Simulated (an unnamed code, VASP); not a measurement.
# Cross-check of Sn between VASP and the unnamed code

One calculation is typed for both programs; each brings its own data sets. How far apart do they land? The cell is taken from a series of runs on this material, whose earlier steps may have relaxed, scaled, displaced or heated it; both programs get it as it stands.

Main program and level: unnamed code; plane waves, with VASP 6.6.1 beside it; LDA.

**1. The structure**

The structure is tetragonal, space group I4_1/amd (No. 141). Conventional cell: a = 4.486 Å, b = 4.486 Å, c = 6.608 Å, α = 90.00°, β = 90.00°, γ = 90.00°. Sn has 4 Sn at 2.79 Å nearest.

**2. VASP: zone-centre phonons, LDA**

Second derivatives magnify differences that forces hide, and they need a tight electronic threshold.

Lines of VASP's logs that name or quote its potential files are left out.

File INCAR:

```
SYSTEM = Sn
PREC = Accurate
ENCUT = 500
EDIFF = 1E-08
NELM = 120
ISMEAR = 1
SIGMA = 0.2
LREAL = .FALSE.
ALGO = Normal
GGA = PW92
NBANDS = 20
LORBIT = 11
LWAVE = .FALSE.
LCHARG = .FALSE.
ISIF = 2
IBRION = 8
LASPH = .TRUE.
GGA_COMPAT = .FALSE.
KPAR = 2
```

File POSCAR:

```
Sn
1.0
    0.0000000000      3.1719951885      3.3038612494
    3.1719951885      0.0000000000      3.3038612494
    3.1719951885      3.1719951885      0.0000000000
Sn
2
Direct
    0.5000000000      0.5000000000      0.5000000000
    0.7500000000      0.7500000000      0.7500000000
```

File KPOINTS:

```
Automatic mesh
0
Gamma
12 12 12
0 0 0
```

The projector-augmented-wave data sets are Sn_d (LDA family, release 64).

Launch:

```bash
$ mpirun -np 2 vasp_std
```

Numbers of over 12 decimals in the logs are rounded to 6 here.

The program printed:

```text
[banner, memory and clock lines left out]
running    2 mpi-ranks, on    1 nodes
 distrk:  each k-point on    1 cores,    2 groups
 distr:  one band on    1 cores,    1 groups

 POSCAR found type information on POSCAR Sn
 POSCAR found :  1 types and       2 ions
|                                                                             |
|               ----> ADVICE to this user running VASP <----                  |
|                                                                             |
|     You enforced a specific xc type in the INCAR file but a different       |
|     [... a line on the potential file left out ...]
|     I HOPE YOU KNOW WHAT YOU ARE DOING!                                     |
|                                                                             |

 LDA part: xc-table for (Slater(with rela. corr.)+PW92), standard interpolation
 POSCAR, INCAR and KPOINTS ok, starting setup
 FFT: planning ... GRIDC
 FFT: planning ... GRID_SOFT
 FFT: planning ... GRID
 WAVECAR not read
 entering main loop
       N       E                     dE             d eps       ncg     rms          rms(c)
DAV:   1     0.222524719157E+03    0.22252E+03   -0.14762E+04  6556   0.202E+03
DAV:   2     0.148405341774E+02   -0.20768E+03   -0.20404E+03  6536   0.443E+02
DAV:   3    -0.827751168854E+01   -0.23118E+02   -0.22962E+02  7472   0.144E+02
DAV:   4    -0.903067972173E+01   -0.75317E+00   -0.75276E+00  7436   0.293E+01
DAV:   5    -0.905679878157E+01   -0.26119E-01   -0.26118E-01  8776   0.534E+00    0.343E+00
DAV:   6    -0.896578483527E+01    0.91014E-01   -0.45208E-02  8144   0.226E+00    0.192E+00
DAV:   7    -0.892107997329E+01    0.44705E-01   -0.65796E-02  6788   0.228E+00    0.148E-01
DAV:   8    -0.892169955646E+01   -0.61958E-03   -0.55722E-03  7520   0.832E-01    0.549E-02
DAV:   9    -0.892178362449E+01   -0.84068E-04   -0.18736E-04  8744   0.104E-01    0.155E-02
DAV:  10    -0.892178286824E+01    0.75625E-06   -0.16206E-05  8732   0.462E-02    0.414E-03
DAV:  11    -0.892178321035E+01   -0.34211E-06   -0.12762E-06  7116   0.775E-03    0.194E-03
DAV:  12    -0.892178321085E+01   -0.49658E-09   -0.59130E-08  7468   0.234E-03
   1 F= -.89217832E+01 E0= -.89217176E+01  d E =-.196729E-03
 Linear response reoptimize wavefunctions to high precision
DAV:   1    -0.892178321107E+01   -0.22328E-09   -0.55291E-09  6636   0.647E-04
DAV:   2    -0.892178321111E+01   -0.37289E-10   -0.34028E-10  4192   0.197E-04
 Linear response DOF=           2
 Linear response progress:
  Degree of freedom:   1/  2
       N       E                     dE             d eps       ncg     rms          rms(c)
RMM:   1    -0.216230411505E+00   -0.21623E+00    0.63792E-01 23879   0.104E+01
RMM:   2    -0.223131669724E+00   -0.69013E-02   -0.20405E-02 33335   0.120E+00    0.709E-02
RMM:   3    -0.223322335347E+00   -0.19067E-03   -0.16954E-03 34988   0.332E-01    0.330E-02
RMM:   4    -0.223246237707E+00    0.76098E-04   -0.11841E-04 35054   0.100E-01    0.110E-02
RMM:   5    -0.223246656018E+00   -0.41831E-06   -0.17684E-05 35782   0.331E-02    0.387E-03
RMM:   6    -0.223249092174E+00   -0.24362E-05   -0.12714E-06 35230   0.976E-03    0.178E-03
RMM:   7    -0.223248953170E+00    0.13900E-06   -0.32564E-07 35172   0.352E-03    0.362E-04
RMM:   8    -0.223246777691E+00    0.21755E-05   -0.14385E-07 36140   0.129E-03    0.264E-04
RMM:   9    -0.223245369138E+00    0.14086E-05   -0.46079E-08 36129   0.523E-04    0.417E-05
RMM:  10    -0.223245657093E+00   -0.28795E-06   -0.88670E-08 37519   0.233E-04    0.349E-05
RMM:  11    -0.223245541502E+00    0.11559E-06   -0.19402E-08 36594   0.126E-04    0.798E-06
RMM:  12    -0.223245529173E+00    0.12329E-07    0.31339E-08 38806   0.782E-05    0.598E-06
RMM:  13    -0.223245515626E+00    0.13547E-07    0.28575E-08 37694   0.580E-05    0.234E-06
RMM:  14    -0.223245502226E+00    0.13400E-07    0.15589E-08 37824   0.488E-05    0.726E-07
RMM:  15    -0.223245492192E+00    0.10035E-07    0.90624E-09 34879   0.442E-05    0.288E-07
RMM:  16    -0.223245493168E+00   -0.97682E-09    0.44390E-09 27561   0.418E-05    0.157E-07
 first order change of Fermi-energy   0.12390E-04
 force on displaced ion       1 direction 1 :  -7.881   0.000  -0.000
 Linear response progress:
  Degree of freedom:   2/  2
       N       E                     dE             d eps       ncg     rms          rms(c)
RMM:   1    -0.216594453320E+00   -0.21659E+00    0.58585E-01 14045   0.102E+01
RMM:   2    -0.223458024814E+00   -0.68636E-02   -0.20602E-02 19622   0.120E+00    0.730E-02
RMM:   3    -0.223657098052E+00   -0.19907E-03   -0.17290E-03 20575   0.334E-01    0.341E-02
RMM:   4    -0.223588913167E+00    0.68185E-04   -0.11879E-04 20726   0.101E-01    0.110E-02
RMM:   5    -0.223592879152E+00   -0.39660E-05   -0.15290E-05 21049   0.332E-02    0.375E-03
RMM:   6    -0.223594309412E+00   -0.14303E-05   -0.73942E-07 20550   0.995E-03    0.172E-03
RMM:   7    -0.223593431901E+00    0.87751E-06   -0.32396E-07 20716   0.366E-03    0.308E-04
RMM:   8    -0.223591128537E+00    0.23034E-05    0.14216E-07 21225   0.135E-03    0.214E-04
RMM:   9    -0.223589673976E+00    0.14546E-05    0.72493E-08 21129   0.554E-04    0.421E-05
RMM:  10    -0.223590033445E+00   -0.35947E-06    0.23422E-09 22048   0.255E-04    0.397E-05
RMM:  11    -0.223589877874E+00    0.15557E-06    0.43983E-08 21463   0.138E-04    0.108E-05
RMM:  12    -0.223589845511E+00    0.32362E-07    0.11095E-07 22585   0.859E-05    0.710E-06
RMM:  13    -0.223589811081E+00    0.34431E-07    0.29288E-08 21880   0.623E-05    0.141E-06
RMM:  14    -0.223589803857E+00    0.72237E-08    0.20780E-08 22199   0.498E-05    0.167E-06
 first order change of Fermi-energy   0.23519E-03
 force on displaced ion       1 direction 3 :  -0.000  -0.000  -8.053
 Linear response finished
```

Parts of OUTCAR (step 2):

```text
ion  position               nearest neighbor table
   1  0.500  0.500  0.500-   2 2.79   2 2.79   2 2.79   2 2.79
   2  0.750  0.750  0.750-   1 2.79   1 2.79   1 2.79   1 2.79

  LATTYP: Found a body centered tetragonal cell.
 ALAT       =     4.4858786154
 C/A-ratio  =     1.4730051937

 Subroutine GETGRP returns: Found 16 space group operations
 (whereof  8 operations were pure point group operations)

The static configuration has the point symmetry D_2d.
 The point group associated with its full space group is D_4h.

 Found    163 irreducible k-points:

   k-points           NKPTS =    163   k-points in BZ     NKDIM =    163   number of bands    NBANDS=     20

   dimension x,y,z NGX =    36 NGY =   36 NGZ =   36
   dimension x,y,z NGXF=    72 NGYF=   72 NGZF=   72

   ENCUT  =  500.0 eV  36.75 Ry    6.06 a.u.   8.35  8.35  8.18*2*pi/ulx,y,z

   NELECT =      28.0000    total number of electrons

 k-points in reciprocal lattice and weights: Automatic mesh
   0.00000000  0.00000000  0.00000000       0.001
   0.08333333  0.00000000  0.00000000       0.005
   0.16666667 -0.00000000  0.00000000       0.005
   0.25000000 -0.00000000  0.00000000       0.005
   0.33333333 -0.00000000  0.00000000       0.005
   0.41666667  0.00000000  0.00000000       0.005
   0.50000000 -0.00000000  0.00000000       0.002
   0.08333333  0.08333333  0.00000000       0.001
   0.16666667  0.08333333  0.00000000       0.005
[...]
-0.33333333  0.16666667  0.50000000       0.002
  -0.25000000  0.25000000  0.50000000       0.001

 average (electrostatic) potential at core
       1-101.1444       2-101.1444

  Total        0.5764965      0.5764965     -0.0010276      0.0000000      0.0000000      0.0000000
  in kB       13.8928193     13.8928193     -0.0247646      0.0000000      0.0000000      0.0000000
  external PRESSURE =       9.2536247 kB  Pullay stress =       0.0000000 kB

  energy-cutoff  :      500.00
  volume of cell :       66.48
      direct lattice vectors                 reciprocal lattice vectors
     0.000000000  3.171995188  3.303861249    -0.157629495  0.157629495  0.151338075
     3.171995188  0.000000000  3.303861249     0.157629495 -0.157629495  0.151338075
     3.171995188  3.171995188  0.000000000     0.157629495  0.157629495 -0.151338075

 POSITION                                       TOTAL-FORCE (eV/Angst)
 -----------------------------------------------------------------------------------
      3.17200      3.17200      3.30386         0.000000      0.000000      0.000000
      4.75799      4.75799      4.95579        -0.000000     -0.000000      0.000000
 -----------------------------------------------------------------------------------
    total drift:                                0.000000      0.000000      0.000000

 Eigenvectors and eigenvalues of the dynamical matrix
 ----------------------------------------------------

   1 f  =    5.758422 THz    36.181234 2PiTHz  192.080292 cm-1    23.814910 meV
             X         Y         Z           dx          dy          dz
      3.171995  3.171995  3.303861     0.000000    0.000000   -0.707107
      4.757993  4.757993  4.955792     0.000000    0.000000    0.707107

   2 f  =    5.696578 THz    35.792658 2PiTHz  190.017403 cm-1    23.559145 meV
             X         Y         Z           dx          dy          dz
      3.171995  3.171995  3.303861    -0.707107    0.000000    0.000000
      4.757993  4.757993  4.955792     0.707107    0.000000    0.000000

   3 f  =    5.696578 THz    35.792658 2PiTHz  190.017403 cm-1    23.559145 meV
             X         Y         Z           dx          dy          dz
      3.171995  3.171995  3.303861     0.000000   -0.707107    0.000000
      4.757993  4.757993  4.955792     0.000000    0.707107    0.000000

   4 f  =    0.000000 THz     0.000000 2PiTHz    0.000000 cm-1     0.000000 meV
             X         Y         Z           dx          dy          dz
      3.171995  3.171995  3.303861     0.707107    0.000000    0.000000
      4.757993  4.757993  4.955792     0.707107    0.000000    0.000000

   5 f  =    0.000000 THz     0.000000 2PiTHz    0.000000 cm-1     0.000000 meV
             X         Y         Z           dx          dy          dz
      3.171995  3.171995  3.303861     0.000000    0.707107    0.000000
      4.757993  4.757993  4.955792     0.000000    0.707107    0.000000

   6 f  =    0.000000 THz     0.000000 2PiTHz    0.000000 cm-1     0.000000 meV
             X         Y         Z           dx          dy          dz
      3.171995  3.171995  3.303861     0.000000    0.000000    0.707107
      4.757993  4.757993  4.955792     0.000000    0.000000    0.707107

 ELASTIC MODULI CONTR FROM IONIC RELAXATION (kBar)
 Direction    XX          YY          ZZ          XY          YZ          ZX
 --------------------------------------------------------------------------------
 XX           0.0000      0.0000      0.0000      0.0000      0.0000      0.0000
 YY           0.0000      0.0000      0.0000      0.0000      0.0000      0.0000
 ZZ           0.0000      0.0000      0.0000      0.0000      0.0000      0.0000
 XY           0.0000      0.0000      0.0000   -251.9888      0.0000     -0.0000
 YZ           0.0000      0.0000      0.0000      0.0000   -264.9413     -0.0000
 ZX           0.0000      0.0000      0.0000     -0.0000     -0.0000   -232.0928
 --------------------------------------------------------------------------------
```

**3. The unnamed code: zone-centre phonons, LDA**

The unnamed code runs on its PAW soft_1 files.

The same cell, functional (in two slightly different forms), mesh and smearing now go to the unnamed code, which takes its cutoff from its data sets.

File input.yaml:

```yaml
crystal:
  lattice:
    - [0.0, 3.1719951885, 3.3038612494]
    - [3.1719951885, 0.0, 3.3038612494]
    - [3.1719951885, 3.1719951885, 0.0]
  atoms:
    - { symbol: Sn, position: [0.5, 0.5, 0.5] }
    - { symbol: Sn, position: [0.75, 0.75, 0.75] }
kpoints:
  mp_grid: { grid: [12, 12, 12] }
hamiltonian:
  xc: lda
  pseudopotentials: { kind: paw, paw: { folder: soft_1 }, xc_functional: pbe }
scf:
  occupations: { method: methfessel_paxton, width: 0.2 }
output:
  eigenvalues: true
phonons:
  method: dfpt
```

Launch:

```bash
$ dft run input.yaml --threads 4 --pin off --max-ram 10240MiB --backend cpu --events-out ev --progress --plain --runs-dir out
```

The program printed:

```text
zone centre: on kpoints.mp_grid the ground state, and the responses unless they are solved on pairs of k-points, stand on 280 of the mesh's 1728 k-points, reduced under 4 symmetry operations, with k and −k counted as one. Each operation leaves every solved displacement unchanged or reverses it
Engine: dft, x86_64-unknown-linux-gnu
Pseudopotentials: kind: paw
Pseudopotential: Sn, paw, valence charge 14, recommended cutoff 420 eV (normal), soft_1/Sn.paw
Functional definition: SPW92
  exchange = slater_x
  correlation = pw_c
Crystal: 2 atoms, lattice volume = 66.484 Å³
Basis set: ecut = 420 eV, 1299 PW (Γ), exchange–correlation on 64×64×64 points (8 copies of the dense FFT grid, shifted against one another)
Bands: 18, of which v1, the nominal top of the filled ones, is band 14 counted from 1 (13 counted from 0)
Symmetry: 16 space group operations
k-points: 280 of 1728 (irreducible under 4 space group operations, time reversal used)
Non-local potential: Sn, projectors of the file, l = 0: 2, l = 1: 2, l = 2: 2, l = 3: 1
PAW form: soft (Blöchl's): semilocal exchange-correlation on the pseudo side does not see the compensation charge
PAW frozen core: Sn, regenerated for the run's functional, and the local potential with it (the file was generated under x = pbe(κ = 0.804, μ = 0.219515), c = pbe(β = 0.066725))
PAW one-centre angular grid: Sn, 590 points (default); XC on 64 Gauss nodes
Initial density: superposition of atomic densities (chi_scale 0.1, normalization cell)
Initial wavefunctions: pseudopotential atomic-orbital guess
Functional: x = slater, c = lda
SCF iter   1: F=—  HF=-11759.272145 eV  |F-HF|=—  |Δ(HF+E_count)|=         —  Δρ=2.33e-2  dr2=3.99e-1  ethr=3.10e-3  ⟨swp⟩=5.7  Hψ=26207  notcnv=0
preconditioner: auto → Kerker (q_TF=auto, 2.362 Å⁻¹)  [metal: Δε(μ)=0.035 eV  Ē_g=20.038 eV  σ=0.200 eV  W_gap=0.15  n_scr=14 (ndim 8)  ℏωp=24.1 eV  f_vac=0.002  D(μ)=0.13/eV (n_scr^D=0)]
SCF iter   2: F=—  HF=-11759.192654 eV  |F-HF|=—  |Δ(HF+E_count)|=   7.95e-2  S|Δr|=    0.00e0  Δρ=1.48e-2  dr2=1.88e-1  ethr=1.43e-3  ⟨swp⟩=1.0  Hψ=7283  notcnv=0
SCF iter   3: F=—  HF=-11759.140296 eV  |F-HF|=—  |Δ(HF+E_count)|=   5.24e-2  S|Δr|=    0.00e0  Δρ=3.17e-3  dr2=1.77e-2  ethr=6.70e-4  ⟨swp⟩=1.5  Hψ=5571  notcnv=0
SCF iter   4: F=—  HF=-11759.137685 eV  |F-HF|=—  |Δ(HF+E_count)|=   2.61e-3  S|Δr|=    0.00e0  Δρ=1.58e-3  dr2=3.05e-3  ethr=6.32e-5  ⟨swp⟩=2.0  Hψ=6063  notcnv=0
SCF iter   5: F=—  HF=-11759.137804 eV  |F-HF|=—  |Δ(HF+E_count)|=   1.19e-4  S|Δr|=    0.00e0  Δρ=2.40e-4  dr2=4.14e-5  ethr=1.09e-5  ⟨swp⟩=2.0  Hψ=6159  notcnv=0
SCF iter   6: F=—  HF=-11759.137825 eV  |F-HF|=—  |Δ(HF+E_count)|=   2.09e-5  S|Δr|=    0.00e0  Δρ=4.90e-5  dr2=1.32e-6  ethr=1.48e-7  ⟨swp⟩=2.0  Hψ=6189  notcnv=0
SCF iter   7: F=—  HF=-11759.137827 eV  |F-HF|=—  |Δ(HF+E_count)|=   2.52e-6  S|Δr|=    0.00e0  Δρ=8.01e-6  dr2=2.95e-8  ethr=4.70e-9  ⟨swp⟩=3.0  Hψ=8884  notcnv=0
SCF iter   8: F=—  HF=-11759.137827 eV  |F-HF|=—  |Δ(HF+E_count)|=   5.47e-8  S|Δr|=    0.00e0  Δρ=1.35e-6  dr2=1.44e-9  ethr=1.06e-10  ⟨swp⟩=3.0  Hψ=9054  notcnv=0
SCF iter   9: F=—  HF=-11759.137827 eV  |F-HF|=—  |Δ(HF+E_count)|=   1.12e-9  S|Δr|=    0.00e0  Δρ=2.84e-7  dr2=4.02e-11  ethr=5.14e-12  ⟨swp⟩=2.2  Hψ=8942  notcnv=0
SCF iter  10: F=-11759.137827 eV  HF=-11759.137827 eV  |F-HF|=1.82e-12  |Δ(HF+E_count)|=  3.27e-11  S|Δr|=    0.00e0  Δρ=5.50e-8  dr2=1.42e-12  ethr=1.00e-12  ⟨swp⟩=6.1  Hψ=22906  notcnv=0
SCF 1 converged in 10 iterations: F = -11759.137827 eV  dr2 = 1.42e-12
  greatest PAW one-centre occupation: 0.992 electrons in one spin orbital (limit 2), on the Sn atom at site 1 (counted from 0), in its partial waves of l = 2
DFPT response loops at Γ: preconditioner auto → Kerker (q_TF=auto, 2.362 Å⁻¹) (partly filled bands, converged f_vac=0.078); β = 1.00, the filter's whole step (`scf.mixing.beta` (0.50) is not read by the response loops under this deck's `scf.mixing.preconditioner`; to damp them name `kerker` or `kerker_dos`, under which they read `scf.mixing.beta`, and type it under 1.00, their step now; both keys bind the ground state too); Broyden in place of MSR1
SCF converged after 10 iterations
Stability not checked: this state was not tested for a lower state beside it, because cold or Methfessel-Paxton smearing, or corrected tetrahedra, fill the levels in a way that the test cannot read (fill_not_monotonic; see scf.lower_state_search)
Free energy (F): -11759.137827 eV
Harris-Foulkes:  -11759.137827 eV  (|F-HF|=1.82e-12)
Internal energy: -11759.137629 eV  (E = F + TS)
E sigma→0 (E₀):  -11759.137778 eV
Entropy (-TS):   -0.000199 eV (-0.099 meV/atom)
Fermi energy:    7.895253 eV
--- Per-component energies (eV) ---
  E_band       = -246.238337
  E_kinetic    = 339.837117
  E_local      = -2594.535877  (includes V_loc(G=0)·N_el)
  E_nonlocal   = 299.120422
  E_hartree    = 1262.143361
  E_xc         = -250.336853
  E_vxc        = -162.735290  (∫ρ·V_xc dr)
  E_paw        = -8451.442821  (= ΣΔE_a)
  E_vpaw       = -652.212012  (= ΣTr[D̂ρ^β])
  E_aug_tail   = 0.000547  (compensation charges beyond the density's cutoff)
  E_ewald      = -2364.773307
  E_core_change = 0.849782  (= ΣΔE_core)
  E_smearing   = -0.000199  (= −TS)
  E_closure    = 0.000000  (closes the sum)
  Σ components = -11759.137827   (vs F -11759.137827, Δ=0.00e0)
--- Band table (eV; the first three rows and the last of 280) ---
  k-point 0: bands = [... 10 lower, -2.9462, 7.2256, 7.7990, 8.0863, 8.0863, 10.0095, 10.0095, 10.1757]
  k-point 1: bands = [... 10 lower, -2.8770, 6.3145, 7.7397, 7.9412, 8.4221, 10.2027, 10.2163, 10.4447]
  k-point 2: bands = [... 10 lower, -2.6722, 5.0271, 7.4222, 7.6385, 8.4184, 10.6148, 10.6394, 11.2924]
  k-point 279: bands = [... 10 lower, 0.1276, 0.1276, 5.5100, 5.5100, 8.8133, 8.8133, 15.6834, 15.6834]
--- Phonons (Γ-DFPT): 2 representative perturbations + reference, on 280 of 1728 k-points (Σ response iterations 6) ---
  k mesh reduced under 4 symmetry operations, with k and −k counted as one. Each operation leaves every solved displacement unchanged or reverses it
  ASR residual: 2.534e-5 → 0.000e0 eV/Å²; symmetrization residual: 1.847e-12 eV/Å²
  ASR residual per site (eV/Å²): 2.53e-5 2.53e-5
  Γ frequencies (cm⁻¹): 0.00 0.00 0.00 188.91 188.91 191.29
  non-analytic LO–TO correction: not included (Born effective charges unavailable; polar crystals: no LO–TO splitting at Γ)
```

Elapsed: 50 s, on 4 threads of Intel Xeon at 2.50GHz (Skylake/Cascade Lake), shared host; peak memory 1.2 GiB.

**4. Comparison**

Known differences besides the potentials themselves: the cutoff is 420 eV in the unnamed code and 500 eV in VASP; VASP's log shows a relativistic correction to its local exchange, the unnamed code's none. Total energies have different zeros and are not compared.

Compared:

```csv
quantity,unnamed code,VASP,difference
optical mode 1 to 2 (cm⁻¹),188.9,190.0,-0.58 %
optical mode 3 (cm⁻¹),191.3,192.1,-0.41 %
```

Modes are paired by rising frequency, not by their patterns, so a pair may set unlike modes beside each other; they are those without the splitting of longitudinal modes.

**5. What came out**

| Property | Result |
| --- | --- |
| r.m.s. difference of the optical zone-centre modes, each program's sorted by frequency (zone-centre phonons, LDA) | 1.0 cm⁻¹ |
| difference in optical mode 1 to 2 (zone-centre phonons, LDA) | -0.6 % |

The r.m.s. difference of the optical zone-centre modes, each program's sorted by frequency is 1.0 cm⁻¹ (zone-centre phonons, LDA). Among the rows given in per cent, the largest difference of the zone-centre phonons, LDA pair is in optical mode 1 to 2, -0.6 %. How closely two codes agree says nothing of how well the functional describes the real material.

[Lines on the potential files, build, host, timing and source positions are cut from VASP's logs without a mark.]

[Logs are printed without paths, hosts, clocks, repeated set-up lines and the standing remarks that a program may print on its own settings, such as how far it seeks lower states.]

[Hosts, paths, dates, database ids (printed as entryN), source tags and the programs' standing remarks are cut or masked in the printed files.]

[VASP runs that did not converge can be left out without a line of their own.]
